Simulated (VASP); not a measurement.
# CrTe2 (P-3m1) in VASP: single point with PBEsol

Aim: the single point of CrTe2 with PBEsol.

All numbers are computed with VASP 6.6.1; they aren't measurements. Logs are shortened: lines on timing, memory, paths and dates and some standing lists are left out, and cuts for length are marked.

### 1 The crystal as given

Symmetry: P-3m1, No. 164, trigonal system. The conventional cell has a = 3.863 Å, b = 3.863 Å, c = 6.200 Å, α = 90.00°, β = 90.00°, γ = 120.00°. Cr (site symmetry -3m) has 6 Te at 2.71 Å as nearest neighbours. Around Te (site symmetry 3m) lie 3 Cr at 2.71 Å.

The cell is a database's computed one.

### 2 Single point, PBEsol, collinear spin, typed start

File INCAR:

```
SYSTEM = CrTe2
ALGO = Normal ; EDIFF = 1E-6
ENCUT = 520 ; GGA = PS
ISIF = 2 ; ISMEAR = 0
ISPIN = 2 ; LASPH = .TRUE.
LCHARG = .TRUE. ; LELF = .TRUE.
LMAXMIX = 4 ; LORBIT = 11
LREAL = .FALSE. ; LVHAR = .TRUE.
LWAVE = .FALSE. ; MAGMOM = 3 0 0
NBANDS = 23 ; NELM = 150
PREC = Accurate ; SIGMA = 0.1
```

File KPOINTS:

```
k-points
0
G
  6 6 4
  0 0 0
```

File POSCAR:

```
CrTe2
1.0
    3.8632595901      0.0000000000      0.0000000000
   -1.9316297951      3.3456809465      0.0000000000
    0.0000000000      0.0000000000      6.1995532122
Cr Te
1 2
Direct
    0.0000000000      0.0000000000      0.5000000000
    0.3333333300      0.6666666700      0.2521245300
    0.6666666700      0.3333333300      0.7478754700
```

Potentials or basis: VASP PAW PBE potentials, release 64 (Cr_pv, Te).

On the command line:

```
cat potpaw_PBE.64/Cr_pv/POTCAR potpaw_PBE.64/Te/POTCAR > POTCAR
mpirun -np 1 vasp_std > vasp.out
```

OUTCAR:

```text
SYSTEM = CrTe2
   EDIFF = 1E-6
   ENCUT = 520
   GGA = PS
   ISIF = 2
   ISMEAR = 0
   ISPIN = 2
   LASPH = .TRUE.
   LORBIT = 11
   LREAL = .FALSE.
   NELM = 150
   PREC = Accurate

 ion  position               nearest neighbor table
   1  0.000  0.000  0.500-   2 2.71   3 2.71   3 2.71   2 2.71   3 2.71   2 2.71
   2  0.333  0.667  0.252-   1 2.71   1 2.71   1 2.71
   3  0.667  0.333  0.748-   1 2.71   1 2.71   1 2.71

  LATTYP: Found a hexagonal cell.
 ALAT       =     3.8632595901
 C/A-ratio  =     1.6047467346

  Lattice vectors:

 A1 = (   3.8632595901,   0.0000000000,   0.0000000000)
 A2 = (  -1.9316297951,   3.3456809465,   0.0000000000)
 A3 = (   0.0000000000,   0.0000000000,   6.1995532122)

Analysis of symmetry for initial positions (statically):
=====================================================================
 Subroutine PRICEL returns:
 Original cell was already a primitive cell.

 Routine SETGRP: Setting up the symmetry group for a
 hexagonal supercell.

 Subroutine GETGRP returns: Found 12 space group operations
 (whereof 12 operations were pure point group operations)
 out of a pool of 24 trial point group operations.

The static configuration has the point symmetry D_3d.

Analysis of symmetry for dynamics (positions and initial velocities):
=====================================================================
 Subroutine PRICEL returns:
 Original cell was already a primitive cell.

 Routine SETGRP: Setting up the symmetry group for a
 hexagonal supercell.

 Subroutine GETGRP returns: Found 12 space group operations
 (whereof 12 operations were pure point group operations)
 out of a pool of 24 trial point group operations.

The dynamic configuration has the point symmetry D_3d.

Analysis of structural, dynamic, and magnetic symmetry:
=====================================================================
 Subroutine PRICEL returns:
 Original cell was already a primitive cell.

 Routine SETGRP: Setting up the symmetry group for a
 hexagonal supercell.

 Subroutine GETGRP returns: Found 12 space group operations
 (whereof 12 operations were pure point group operations)
 out of a pool of 24 trial point group operations.

The overall configuration has the point symmetry D_3d.

 Subroutine INISYM returns: Found 12 space group operations
 (whereof 12 operations are pure point group operations),
 and found     1 'primitive' translations

----------------------------------------------------------------------------------------

                                     Primitive cell

  volume of cell :      80.1307

  direct lattice vectors                    reciprocal lattice vectors
     3.863259590  0.000000000  0.000000000     0.258848772  0.149446408  0.000000000
    -1.931629795  3.345680946  0.000000000     0.000000000  0.298892816  0.000000000
     0.000000000  0.000000000  6.199553212     0.000000000  0.000000000  0.161301946

  length of vectors
     3.863259590  3.863259590  6.199553212     0.298892816  0.298892816  0.161301946

  position of ions in fractional coordinates (direct lattice)
     0.000000000  0.000000000  0.500000000
     0.333333330  0.666666670  0.252124530
     0.666666670  0.333333330  0.747875470

  ion indices of the primitive-cell ions
   primitive index   ion index
                 1           1
                 2           2
                 3           3

----------------------------------------------------------------------------------------

 KPOINTS: k-points

Automatic generation of k-mesh.
 Grid dimensions read from file:
 generate k-points for:    6    6    4

 Generating k-lattice:

  Cartesian coordinates                     Fractional coordinates (reciprocal lattice)
     0.043141462  0.024907735  0.000000000     0.166666667  0.000000000  0.000000000
     0.000000000  0.049815469  0.000000000     0.000000000  0.166666667  0.000000000
     0.000000000  0.000000000  0.040325487     0.000000000  0.000000000  0.250000000

  Length of vectors
     0.049815469  0.049815469  0.040325487

  Shift w.r.t. Gamma in fractional coordinates (k-lattice)
     0.000000000  0.000000000  0.000000000

 Subroutine IBZKPT returns following result:
 ===========================================

 Found     24 irreducible k-points:

 Following reciprocal coordinates:
            Coordinates               Weight
  0.000000  0.000000  0.000000      1.000000
  0.166667  0.000000  0.000000      6.000000
  0.333333 -0.000000  0.000000      6.000000
  0.500000  0.000000  0.000000      3.000000
  0.166667  0.166667  0.000000      6.000000
  0.333333  0.166667  0.000000     12.000000
[... 16 lines left out ...]
  0.333333  0.166667  0.500000     12.000000
  0.333333  0.333333  0.500000      2.000000
   k-points           NKPTS =     24   k-points in BZ     NKDIM =     24   number of bands    NBANDS=     23
   number of dos      NEDOS =    301   number of ions     NIONS =      3
   total plane-waves  NPLWV =  43200
   dimension x,y,z NGX =    30 NGY =   30 NGZ =   48
   dimension x,y,z NGXF=    60 NGYF=   60 NGZF=   96
   ions per type =               1   2
   NGX,Y,Z   is equivalent  to a cutoff of  12.91, 12.91, 12.87 a.u.
   NGXF,Y,Z  is equivalent  to a cutoff of  25.82, 25.82, 25.74 a.u.
 SYSTEM =  CrTe2
   PREC   = accura    normal or accurate (medium, high low for compatibility)
   ISTART =      0    job   : 0-new  1-cont  2-samecut
   ICHARG =      2    charge: 1-file 2-atom 10-const
   ISPIN  =      2    spin polarized calculation?
   LNONCOLLINEAR =      F non collinear calculations
   LSORBIT =      F    spin-orbit coupling
   LASPH  =      T    aspherical Exc in radial PAW
   ENCUT  =  520.0 eV  38.22 Ry    6.18 a.u.   7.18  7.18 11.53*2*pi/ulx,y,z
   NELM   =    150;   NELMIN=  2; NELMDL= -5     # of ELM steps
   EDIFF  = 0.1E-05   stopping-criterion for ELM
   LREAL  =      F    real-space projection
   EDIFFG = 0.1E-04   stopping-criterion for IOM
   NSW    =      0    number of steps for IOM
   IBRION =     -1    ionic relax: 0-MD 1-quasi-New 2-CG
   NFREE  =      0    steps in history (QN), initial steepest desc. (CG)
   ISIF   =      2    stress and relaxation
   ISYM   =      2    0-nonsym 1-usesym 2-fastsym
   POTIM  = 0.5000    time-step for ionic-motion
   TEBEG  =    0.0;   TEEND  =   0.0 temperature during run
   PSTRESS=    0.0 pullay stress
   NELECT =      24.0000    total number of electrons
   NUPDOWN=      -1.0000    fix difference up-down
   EMIN   =  10.00;   EMAX   =-10.00  energy-range for DOS
   EFERMI =   0.00;   METHOD = LEGACY
   ISMEAR =     0;   SIGMA  =   0.10  broadening in eV -4-tet -1-fermi 0-gaus
   EFERMI_NEDOS =   21; number of points for ismear=-14 and -15
   IALGO  =     38    algorithm
   IMIX   =      4    mixing-type and parameters
     AMIX     =   0.40;   BMIX     =  1.00
     AMIX_MAG =   1.60;   BMIX_MAG =  1.00
  volume/ion in A,a.u.               =      26.71       180.25
  Fermi-wavevector in a.u.,A,eV,Ry     =   1.095332  2.069877 16.323610  1.199751
  Thomas-Fermi vector in A             =   2.231653
   LORBIT       =     11    0 simple, 1 ext, 2 COOP (PROOUT), +10 PAW based schemes
   GGA     = PS    functional components
   LHFCALC =     F    Hartree Fock is set to
   AEXX    =    0.0000 exact exchange contribution
   IVDW    =     0    specifies the selected vdW correction
   LEPSILON=     F    determine dielectric tensor
   LRPA    =     F    only Hartree local field effects (RPA)
 spin polarized calculation
 Gauss-broadening in eV      SIGMA  =   0.10
  energy-cutoff  :      520.00
  volume of cell :       80.13
 maximum number of plane-waves:      2184
 NGX is ok and might be reduce to    30
   NGX = 15   NGY = 15   NGZ = 23

 number of electron      23.9999993 magnetization       2.4537730

 Free energy of the ion-electron system (eV)
  ---------------------------------------------------
  ext. energy  EPLUGINS =         0.00000000
  ---------------------------------------------------
  free energy    TOTEN  =       -17.67052285 eV

  energy without entropy =      -17.65800033  energy(sigma->0) =      -17.66426159

 E-fermi :   5.9513     XC(G=0):  -9.9228

 val. band max:        5.9484617663   @ k =   0.3333  -0.0000   0.5000
 cond. band min:       5.9655150732   @ k =   0.3333   0.1667   0.0000
 fundamental gap:      0.0170533069
 Fermi energy:         5.9513318139

 spin component 1

 k-point     1 :       0.0000    0.0000    0.0000
  band No.  band energies     occupation
      1     -37.7067      1.00000
      2     -37.6909      1.00000
      3     -37.6909      1.00000
      4      -6.2717      1.00000
      5      -4.4249      1.00000
      6       1.0040      1.00000
[... 15 lines left out ...]
     22      15.0533      0.00000
     23      16.0453      0.00000
[... 574 lines left out ...]
  band No.  band energies     occupation
      1     -37.7047      1.00000
      2     -37.6967      1.00000
      3     -37.6967      1.00000
      4      -4.2099      1.00000
      5      -4.2099      1.00000
      6       1.9313      1.00000
[... 15 lines left out ...]
     22      15.4907      0.00000
     23      15.8676      0.00000
 Fermi energy:         5.9513318139

 spin component 2

 k-point     1 :       0.0000    0.0000    0.0000
  band No.  band energies     occupation
      1     -34.9948      1.00000
      2     -34.9403      1.00000
      3     -34.9403      1.00000
      4      -6.3325      1.00000
      5      -4.5703      1.00000
      6       1.1586      1.00000
[... 15 lines left out ...]
     22      16.0726      0.00000
     23      16.3991      0.00000
[... 575 lines left out ...]
      1     -34.9922      1.00000
      2     -34.9477      1.00000
      3     -34.9477      1.00000
      4      -4.3418      1.00000
      5      -4.3418      1.00000
      6       2.0630      1.00000
[... 15 lines left out ...]
     22      16.0624      0.00000
     23      16.0624      0.00000

------------------------ aborting loop because EDIFF is reached ----------------------------------------

  FORCE on cell =-STRESS in cart. coord.  units (eV):
  Direction    XX          YY          ZZ          XY          YZ          ZX
  --------------------------------------------------------------------------------------
  -------------------------------------------------------------------------------------
  Total       -2.0080430     -2.0080430     -1.7336480      0.0000000      0.0000000      0.0000000
  in kB      -40.1499296    -40.1499296    -34.6635236      0.0000000      0.0000000      0.0000000
  external PRESSURE =     -38.3211276 kB  Pullay stress =       0.0000000 kB

 VOLUME and BASIS-vectors are now :
 -----------------------------------------------------------------------------
  energy-cutoff  :      520.00
  volume of cell :       80.13
      direct lattice vectors                 reciprocal lattice vectors
     3.863259590  0.000000000  0.000000000     0.258848772  0.149446408  0.000000000
    -1.931629795  3.345680946  0.000000000     0.000000000  0.298892816  0.000000000
     0.000000000  0.000000000  6.199553212     0.000000000  0.000000000  0.161301946

 POSITION                                       TOTAL-FORCE (eV/Angst)
 -----------------------------------------------------------------------------------
      0.00000      0.00000      3.09978         0.000000      0.000000      0.000000
     -0.00000      2.23045      1.56306        -0.000000      0.000000      0.182814
      1.93163      1.11523      4.63649        -0.000000     -0.000000     -0.182814
 -----------------------------------------------------------------------------------
    total drift:                                0.000000      0.000000      0.000000

  FREE ENERGIE OF THE ION-ELECTRON SYSTEM (eV)
  ---------------------------------------------------
  free  energy   TOTEN  =       -17.6705228517 eV

  energy  without entropy=      -17.6580003350  energy(sigma->0) =      -17.66426159

 total charge

# of ion       s       p       d       tot
------------------------------------------
    1        0.278   6.233   4.131  10.642
    2        1.386   1.937   0.038   3.361
    3        1.386   1.937   0.038   3.361
--------------------------------------------------
tot          3.051  10.107   4.206  17.364

 magnetization (x)

# of ion       s       p       d       tot
------------------------------------------
    1        0.040   0.024   2.700   2.763
    2       -0.005  -0.177   0.007  -0.175
    3       -0.005  -0.177   0.007  -0.175
--------------------------------------------------
tot          0.030  -0.330   2.713   2.413
```

Run time: 76 s. Hardware: 1 thread of Intel Xeon Platinum 8375C at 2.90GHz (Ice Lake), shared host; peak memory 0.27 GiB.

What came out:

| Property | Result |
| --- | --- |
| Free energy | -17.6705 eV |
| Pressure | -3.8 GPa |
| Largest force | 0.183 eV/Å |
| Band gap on the k mesh | none (metal or under the smearing width) |
| Net moment | 2.45 μB per cell |
| Site moments | Cr +2.76; Te -0.17 μB |
| Valence electrons inside the program's atomic spheres | Cr 10.64; Te 3.36 |

Forces in eV/Å, atoms in the order of the input:
```
Cr   0.000  0.000  0.000
Te   0.000  0.000  0.183
Te   0.000  0.000 -0.183
```

Caveat: the PAW data sets were made with another functional, which shifts forces and pressure a little; this functional lacks dispersion, which binds the layers, so the pressure and a relaxed spacing across them are unreliable; a cell with one magnetic atom can't hold antiferromagnetic order, which such compounds often take. Spin-orbit coupling is left out, which matters for the levels of Te.
